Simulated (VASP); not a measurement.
Crystal: LaAgSb2.

```
CELL_PARAMETERS angstrom
4.40346 0.00000 0.00000
0.00000 4.40346 0.00000
0.00000 0.00000 11.06682
ATOMIC_POSITIONS crystal
La 0.00000 0.50000 0.26299
La 0.50000 0.00000 0.73701
Ag 0.00000 0.00000 0.00000
Ag 0.50000 0.50000 0.00000
Sb 0.00000 0.50000 0.83331
Sb 0.50000 0.00000 0.16669
Sb 0.00000 0.00000 0.50000
Sb 0.50000 0.50000 0.50000
```

The cell is a database's computed one.

| Item | Value |
| --- | --- |
| Program | VASP 6.6.1 |
| Task | relaxation of cell and atoms |
| Functional | PBE |
| Potentials or basis | VASP PAW PBE potentials, release 64 (La, Ag, Sb) |
| Cutoff | 300 eV |
| k mesh | 4 × 4 × 2 |
| Occupations | methfessel-paxton, width 0.1 eV |
| Spin | no spin polarisation |

At the start: pressure 0.3 GPa; volume 26.82 Å³/atom.

How do energy, volume and symmetry change on relaxing?

Over 10 steps the energy falls by 2.7 meV/atom and the volume is 26.76 Å³/atom (-0.2 %); space group P4/nmm (No. 129, to 0.05 Å).

The path:
```tsv
step	energy change (eV)	largest force (eV/Å)	pressure (GPa)	volume (Å³)
1	0.0000	0.2410	0.26	214.59
2	-0.0109	0.1675	-0.29	215.95
3	-0.0120	0.1380	-0.52	216.53
4	-0.0195	0.0947	-0.10	214.74
5	-0.0204	0.0750	0.09	213.93
6	-0.0204	0.0730	0.09	213.85
7	-0.0204	0.0704	0.14	213.70
8	-0.0204	0.0715	0.12	213.80
9	-0.0217	0.0255	0.02	214.00
10	-0.0219	0.0071	-0.02	214.09
```

Final structure:
```yaml
crystal:
  lattice:
    - [4.43413, 0.00000, 0.00000]
    - [0.00000, 4.43413, 0.00000]
    - [0.00000, 0.00000, 10.88857]
  atoms:
    - { symbol: La, position: [0.00000, 0.50000, 0.26153] }
    - { symbol: La, position: [0.50000, 0.00000, 0.73847] }
    - { symbol: Ag, position: [0.00000, 0.00000, 0.00000] }
    - { symbol: Ag, position: [0.50000, 0.50000, 0.00000] }
    - { symbol: Sb, position: [0.00000, 0.50000, 0.82890] }
    - { symbol: Sb, position: [0.50000, 0.00000, 0.17110] }
    - { symbol: Sb, position: [0.00000, 0.00000, 0.50000] }
    - { symbol: Sb, position: [0.50000, 0.50000, 0.50000] }
```

Caveat: the cutoff is under 1.25 times the usual one of these potentials, so pressure, stress and relaxed cells hold a basis-set (Pulay) error.

Cost: the PBE cell relaxation behind this (8 atoms in its input) took 2.4 min of wall time on 2 MPI ranks of Intel Xeon Platinum 8375C (Ice Lake). The command was `mpirun -np 2 vasp_std > vasp.out`. The host was shared, so the time is rough.
